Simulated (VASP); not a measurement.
# LuPd (Pm-3m) in VASP: single point with LDA

Aim: the single point of LuPd with LDA.

Program: VASP 6.6.1. These are calculated values, not measurements. Logs are shortened: lines on timing, memory, paths and dates and some standing lists are left out, and cuts for length are marked.

**1. The cell of the first run**

It takes space group Pm-3m (No. 221, cubic). The conventional cell has a = 3.415 Å, b = 3.415 Å, c = 3.415 Å, α = 90.00°, β = 90.00°, γ = 90.00°. Lu (site symmetry m-3m) has 8 Pd at 2.96 Å and 6 Lu at 3.42 Å within 3.9 Å. Pd (site symmetry m-3m) has 8 Lu at 2.96 Å and 6 Pd at 3.42 Å within 3.9 Å.

**2. Single point, LDA, collinear spin**

The input, INCAR:

```
ALGO = Normal
EDIFF = 1E-6
ENCUT = 520
GGA = CA
ISIF = 2
ISMEAR = -1
ISPIN = 2
LASPH = True
LCHARG = True
LELF = True
LMAXMIX = 4
LORBIT = 11
LREAL = False
LVHAR = True
LWAVE = False
MAGMOM = 0 0.9
NBANDS = 28
NELM = 150
NUPDOWN = 0.9
PREC = Accurate
SIGMA = 0.03
```

The input, KPOINTS:

```
k-points
0
Gamma
  10 10 10
```

The input, POSCAR:

```
LuPd
1.0
    3.4150000000      0.0000000000      0.0000000000
    0.0000000000      3.4150000000      0.0000000000
    0.0000000000      0.0000000000      3.4150000000
Lu Pd
1 1
Direct
    0.0000000000      0.0000000000      0.0000000000
    0.5000000000      0.5000000000      0.5000000000
```

Potentials or basis: VASP PAW PBE potentials, release 64 (Lu, Pd).

Command:

```sh
$ cat potpaw_PBE.64/Lu/POTCAR potpaw_PBE.64/Pd/POTCAR > POTCAR
$ mpirun -np 1 vasp_std > vasp.out
```

OUTCAR:

```text
EDIFF = 1E-6
   ENCUT = 520
   GGA = CA
   ISIF = 2
   ISMEAR = -1
   ISPIN = 2
   LASPH = True
   LORBIT = 11
   LREAL = False
   NELM = 150
   NUPDOWN = 0.9
   PREC = Accurate

 ion  position               nearest neighbor table
   1  0.000  0.000  0.000-   2 2.96   2 2.96   2 2.96   2 2.96   2 2.96   2 2.96   2 2.96   2 2.96

   2  0.500  0.500  0.500-   1 2.96   1 2.96   1 2.96   1 2.96   1 2.96   1 2.96   1 2.96   1 2.96

  LATTYP: Found a simple cubic cell.
 ALAT       =     3.4150000000

  Lattice vectors:

 A1 = (   3.4150000000,   0.0000000000,   0.0000000000)
 A2 = (   0.0000000000,   3.4150000000,   0.0000000000)
 A3 = (   0.0000000000,   0.0000000000,   3.4150000000)

Analysis of symmetry for initial positions (statically):
=====================================================================
 Subroutine PRICEL returns:
 Original cell was already a primitive cell.

 Routine SETGRP: Setting up the symmetry group for a
 simple cubic supercell.

 Subroutine GETGRP returns: Found 48 space group operations
 (whereof 48 operations were pure point group operations)
 out of a pool of 48 trial point group operations.

The static configuration has the point symmetry O_h .

Analysis of symmetry for dynamics (positions and initial velocities):
=====================================================================
 Subroutine PRICEL returns:
 Original cell was already a primitive cell.

 Routine SETGRP: Setting up the symmetry group for a
 simple cubic supercell.

 Subroutine GETGRP returns: Found 48 space group operations
 (whereof 48 operations were pure point group operations)
 out of a pool of 48 trial point group operations.

The dynamic configuration has the point symmetry O_h .

Analysis of structural, dynamic, and magnetic symmetry:
=====================================================================
 Subroutine PRICEL returns:
 Original cell was already a primitive cell.

 Routine SETGRP: Setting up the symmetry group for a
 simple cubic supercell.

 Subroutine GETGRP returns: Found 48 space group operations
 (whereof 48 operations were pure point group operations)
 out of a pool of 48 trial point group operations.

The overall configuration has the point symmetry O_h .

 Subroutine INISYM returns: Found 48 space group operations
 (whereof 48 operations are pure point group operations),
 and found     1 'primitive' translations

----------------------------------------------------------------------------------------

                                     Primitive cell

  volume of cell :      39.8265

  direct lattice vectors                    reciprocal lattice vectors
     3.415000000  0.000000000  0.000000000     0.292825769  0.000000000  0.000000000
     0.000000000  3.415000000  0.000000000     0.000000000  0.292825769  0.000000000
     0.000000000  0.000000000  3.415000000     0.000000000  0.000000000  0.292825769

  length of vectors
     3.415000000  3.415000000  3.415000000     0.292825769  0.292825769  0.292825769

  position of ions in fractional coordinates (direct lattice)
     0.000000000  0.000000000  0.000000000
     0.500000000  0.500000000  0.500000000

  ion indices of the primitive-cell ions
   primitive index   ion index
                 1           1
                 2           2

----------------------------------------------------------------------------------------

 KPOINTS: k-points

Automatic generation of k-mesh.
 Grid dimensions read from file:
 generate k-points for:   10   10   10

 Generating k-lattice:

  Cartesian coordinates                     Fractional coordinates (reciprocal lattice)
     0.029282577  0.000000000  0.000000000     0.100000000  0.000000000  0.000000000
     0.000000000  0.029282577  0.000000000     0.000000000  0.100000000  0.000000000
     0.000000000  0.000000000  0.029282577     0.000000000  0.000000000  0.100000000

  Length of vectors
     0.029282577  0.029282577  0.029282577

  Shift w.r.t. Gamma in fractional coordinates (k-lattice)
     0.000000000  0.000000000  0.000000000

 Subroutine IBZKPT returns following result:
 ===========================================

 Found     56 irreducible k-points:

 Following reciprocal coordinates:
            Coordinates               Weight
  0.000000  0.000000  0.000000      1.000000
  0.100000  0.000000  0.000000      6.000000
  0.200000  0.000000  0.000000      6.000000
  0.300000  0.000000  0.000000      6.000000
  0.400000  0.000000  0.000000      6.000000
  0.500000  0.000000  0.000000      3.000000
[... 16 lines left out ...]
  0.200000  0.100000  0.100000     24.000000
  0.300000  0.100000  0.100000     24.000000
 [... further k-points ...]
   k-points           NKPTS =     56   k-points in BZ     NKDIM =     56   number of bands    NBANDS=     28
   number of dos      NEDOS =    301   number of ions     NIONS =      2
   total plane-waves  NPLWV =  21952
   dimension x,y,z NGX =    28 NGY =   28 NGZ =   28
   dimension x,y,z NGXF=    56 NGYF=   56 NGZF=   56
   ions per type =               1   1
   NGX,Y,Z   is equivalent  to a cutoff of  13.63, 13.63, 13.63 a.u.
   NGXF,Y,Z  is equivalent  to a cutoff of  27.26, 27.26, 27.26 a.u.
 SYSTEM =  unknown system
   PREC   = accura    normal or accurate (medium, high low for compatibility)
   ISTART =      0    job   : 0-new  1-cont  2-samecut
   ICHARG =      2    charge: 1-file 2-atom 10-const
   ISPIN  =      2    spin polarized calculation?
   LNONCOLLINEAR =      F non collinear calculations
   LSORBIT =      F    spin-orbit coupling
   LASPH  =      T    aspherical Exc in radial PAW
   ENCUT  =  520.0 eV  38.22 Ry    6.18 a.u.   6.35  6.35  6.35*2*pi/ulx,y,z
   NELM   =    150;   NELMIN=  2; NELMDL= -5     # of ELM steps
   EDIFF  = 0.1E-05   stopping-criterion for ELM
   LREAL  =      F    real-space projection
   EDIFFG = 0.1E-04   stopping-criterion for IOM
   NSW    =      0    number of steps for IOM
   IBRION =     -1    ionic relax: 0-MD 1-quasi-New 2-CG
   NFREE  =      0    steps in history (QN), initial steepest desc. (CG)
   ISIF   =      2    stress and relaxation
   ISYM   =      2    0-nonsym 1-usesym 2-fastsym
   POTIM  = 0.5000    time-step for ionic-motion
   TEBEG  =    0.0;   TEEND  =   0.0 temperature during run
   PSTRESS=    0.0 pullay stress
   NELECT =      35.0000    total number of electrons
   NUPDOWN=       0.9000    fix difference up-down
   EMIN   =  10.00;   EMAX   =-10.00  energy-range for DOS
   EFERMI =   0.00;   METHOD = LEGACY
   ISMEAR =    -1;   SIGMA  =   0.03  broadening in eV -4-tet -1-fermi 0-gaus
   EFERMI_NEDOS =   21; number of points for ismear=-14 and -15
   IALGO  =     38    algorithm
   IMIX   =      4    mixing-type and parameters
     AMIX     =   0.40;   BMIX     =  1.00
     AMIX_MAG =   1.60;   BMIX_MAG =  1.00
  volume/ion in A,a.u.               =      19.91       134.38
  Fermi-wavevector in a.u.,A,eV,Ry     =   1.568099  2.963277 33.455834  2.458934
  Thomas-Fermi vector in A             =   2.670181
   LORBIT       =     11    0 simple, 1 ext, 2 COOP (PROOUT), +10 PAW based schemes
   GGA     = CA    functional components
   LHFCALC =     F    Hartree Fock is set to
   AEXX    =    0.0000 exact exchange contribution
   IVDW    =     0    specifies the selected vdW correction
   LEPSILON=     F    determine dielectric tensor
   LRPA    =     F    only Hartree local field effects (RPA)
 spin polarized calculation
  energy-cutoff  :      520.00
  volume of cell :       39.83
 maximum number of plane-waves:      1108
 NGX is ok and might be reduce to    28
   NGX = 13   NGY = 13   NGZ = 13

 number of electron      35.0000009 magnetization       0.9000000

 Free energy of the ion-electron system (eV)
  ---------------------------------------------------
  ext. energy  EPLUGINS =         0.00000000
  ---------------------------------------------------
  free energy    TOTEN  =       -13.19520493 eV

  energy without entropy =      -13.19022518  energy(sigma->0) =      -13.19271506

 E-fermi :   4.6781     XC(G=0): -12.4142

 val. band max:        6.1392092884   @ k =   0.3000   0.1000   0.0000
 cond. band min:       4.6805146292   @ k =   0.5000   0.1000   0.0000
 fundamental gap:     -1.4586946592
 Fermi energy:         6.1437157114

 spin component 1

 k-point     1 :       0.0000    0.0000    0.0000
  band No.  band energies     occupation
      1     -50.4276      1.00000
      2     -21.1950      1.00000
      3     -21.1950      1.00000
      4     -21.1950      1.00000
      5      -1.7533      1.00000
      6       0.5363      1.00000
[... 20 lines left out ...]
     27      20.4960      0.00000
     28      20.4960      0.00000

 k-point     2 :       0.1000    0.0000    0.0000
  band No.  band energies     occupation
      1     -50.4263      1.00000
      2     -21.2279      1.00000
      3     -21.1929      1.00000
      4     -21.1929      1.00000
      5      -1.5672      1.00000
      6       0.4933      1.00000
[... 20 lines left out ...]
     27      19.8275      0.00000
     28      20.8241      0.00000

 k-point     3 :       0.2000    0.0000    0.0000
  band No.  band energies     occupation
      1     -50.4231      1.00000
      2     -21.3131      1.00000
      3     -21.1874      1.00000
      4     -21.1874      1.00000
      5      -1.0322      1.00000
      6       0.4321      1.00000
[... 616 lines left out ...]
      3     -21.2180      1.00000
      4     -21.2148      1.00000
      5      -0.7120      1.00000
      6       0.4496      1.00000
[... 20 lines left out ...]
     27      20.4141      0.00000
     28      21.6009      0.00000

 k-point    24 :       0.3000    0.1000    0.1000
  band No.  band energies     occupation
      1     -50.4168      1.00000
      2     -21.4083      1.00000
      3     -21.2092      1.00000
      4     -21.2078      1.00000
      5       0.0174      1.00000
      6       0.4152      1.00000
[... 20 lines left out ...]
     27      20.1862      0.00000
     28      21.3628      0.00000

 [... further k-points ...]

 spin component 2

 k-point     1 :       0.0000    0.0000    0.0000
  band No.  band energies     occupation
      1     -50.3363      1.00000
      2     -21.0648      1.00000
      3     -21.0648      1.00000
      4     -21.0648      1.00000
      5      -1.4283      1.00000
      6       0.5725      1.00000
[... 20 lines left out ...]
     27      20.8486      0.00000
     28      20.8486      0.00000

 k-point     2 :       0.1000    0.0000    0.0000
  band No.  band energies     occupation
      1     -50.3351      1.00000
      2     -21.0970      1.00000
      3     -21.0628      1.00000
      4     -21.0628      1.00000
      5      -1.2428      1.00000
      6       0.5441      1.00000
[... 20 lines left out ...]
     27      20.1636      0.00000
     28      21.1735      0.00000

 k-point     3 :       0.2000    0.0000    0.0000
  band No.  band energies     occupation
      1     -50.3319      1.00000
      2     -21.1803      1.00000
      3     -21.0574      1.00000
      4     -21.0574      1.00000
      5      -0.7093      1.00000
      6       0.4936      1.00000
[... 616 lines left out ...]
      3     -21.0873      1.00000
      4     -21.0842      1.00000
      5      -0.3919      1.00000
      6       0.5049      1.00000
[... 20 lines left out ...]
     27      20.7256      0.00000
     28      21.9453      0.00000

 k-point    24 :       0.3000    0.1000    0.1000
  band No.  band energies     occupation
      1     -50.3257      1.00000
      2     -21.2735      1.00000
      3     -21.0787      1.00000
      4     -21.0774      1.00000
      5       0.3199      1.00000
      6       0.4734      1.00000
[... 20 lines left out ...]
     27      20.4833      0.00000
     28      21.6516      0.00000

 [... further k-points ...]

------------------------ aborting loop because EDIFF is reached ----------------------------------------

  FORCE on cell =-STRESS in cart. coord.  units (eV):
  Direction    XX          YY          ZZ          XY          YZ          ZX
  --------------------------------------------------------------------------------------
  -------------------------------------------------------------------------------------
  Total       -1.2601039     -1.2601039     -1.2601039      0.0000000      0.0000000      0.0000000
  in kB      -50.6926305    -50.6926305    -50.6926305      0.0000000      0.0000000      0.0000000
  external PRESSURE =     -50.6926305 kB  Pullay stress =       0.0000000 kB

 VOLUME and BASIS-vectors are now :
 -----------------------------------------------------------------------------
  energy-cutoff  :      520.00
  volume of cell :       39.83
      direct lattice vectors                 reciprocal lattice vectors
     3.415000000  0.000000000  0.000000000     0.292825769  0.000000000  0.000000000
     0.000000000  3.415000000  0.000000000     0.000000000  0.292825769  0.000000000
     0.000000000  0.000000000  3.415000000     0.000000000  0.000000000  0.292825769

 POSITION                                       TOTAL-FORCE (eV/Angst)
 -----------------------------------------------------------------------------------
      0.00000      0.00000      0.00000         0.000000      0.000000      0.000000
      1.70750      1.70750      1.70750         0.000000      0.000000      0.000000
 -----------------------------------------------------------------------------------
    total drift:                               -0.000000      0.000000      0.000000

  FREE ENERGIE OF THE ION-ELECTRON SYSTEM (eV)
  ---------------------------------------------------
  free  energy   TOTEN  =       -13.1952049330 eV

  energy  without entropy=      -13.1902251833  energy(sigma->0) =      -13.19271506

 total charge

# of ion       s       p       d       f       tot
--------------------------------------------------
    1        2.320   6.086   0.842  13.997  23.245
    2        0.578   0.377   8.521   0.000   9.477
--------------------------------------------------
tot          2.898   6.464   9.363  13.997  32.722

 magnetization (x)

# of ion       s       p       d       f       tot
--------------------------------------------------
    1        0.030   0.033   0.228   0.006   0.298
    2        0.042   0.135   0.153   0.000   0.330
--------------------------------------------------
tot          0.072   0.169   0.381   0.006   0.628
```

Run time: 1.7 min. Hardware: 1 thread of Intel Xeon Platinum 8488C (Sapphire Rapids), shared host; peak memory 0.23 GiB.

Results:

- Free energy: -13.1952 eV
- Pressure: -5.1 GPa
- Net moment: 0.90 μB per cell
- Site moments: Lu +0.30; Pd +0.33 μB
- Valence electrons inside the program's atomic spheres: Lu 23.25; Pd 9.48

Caveat: the cell stands under tension; the PAW data sets were made with another functional, which shifts forces and pressure a little; spin-orbit coupling is left out, which moves the levels of the heavy elements; the total moment is fixed, so each spin has its own Fermi level and the state may be an excited one.
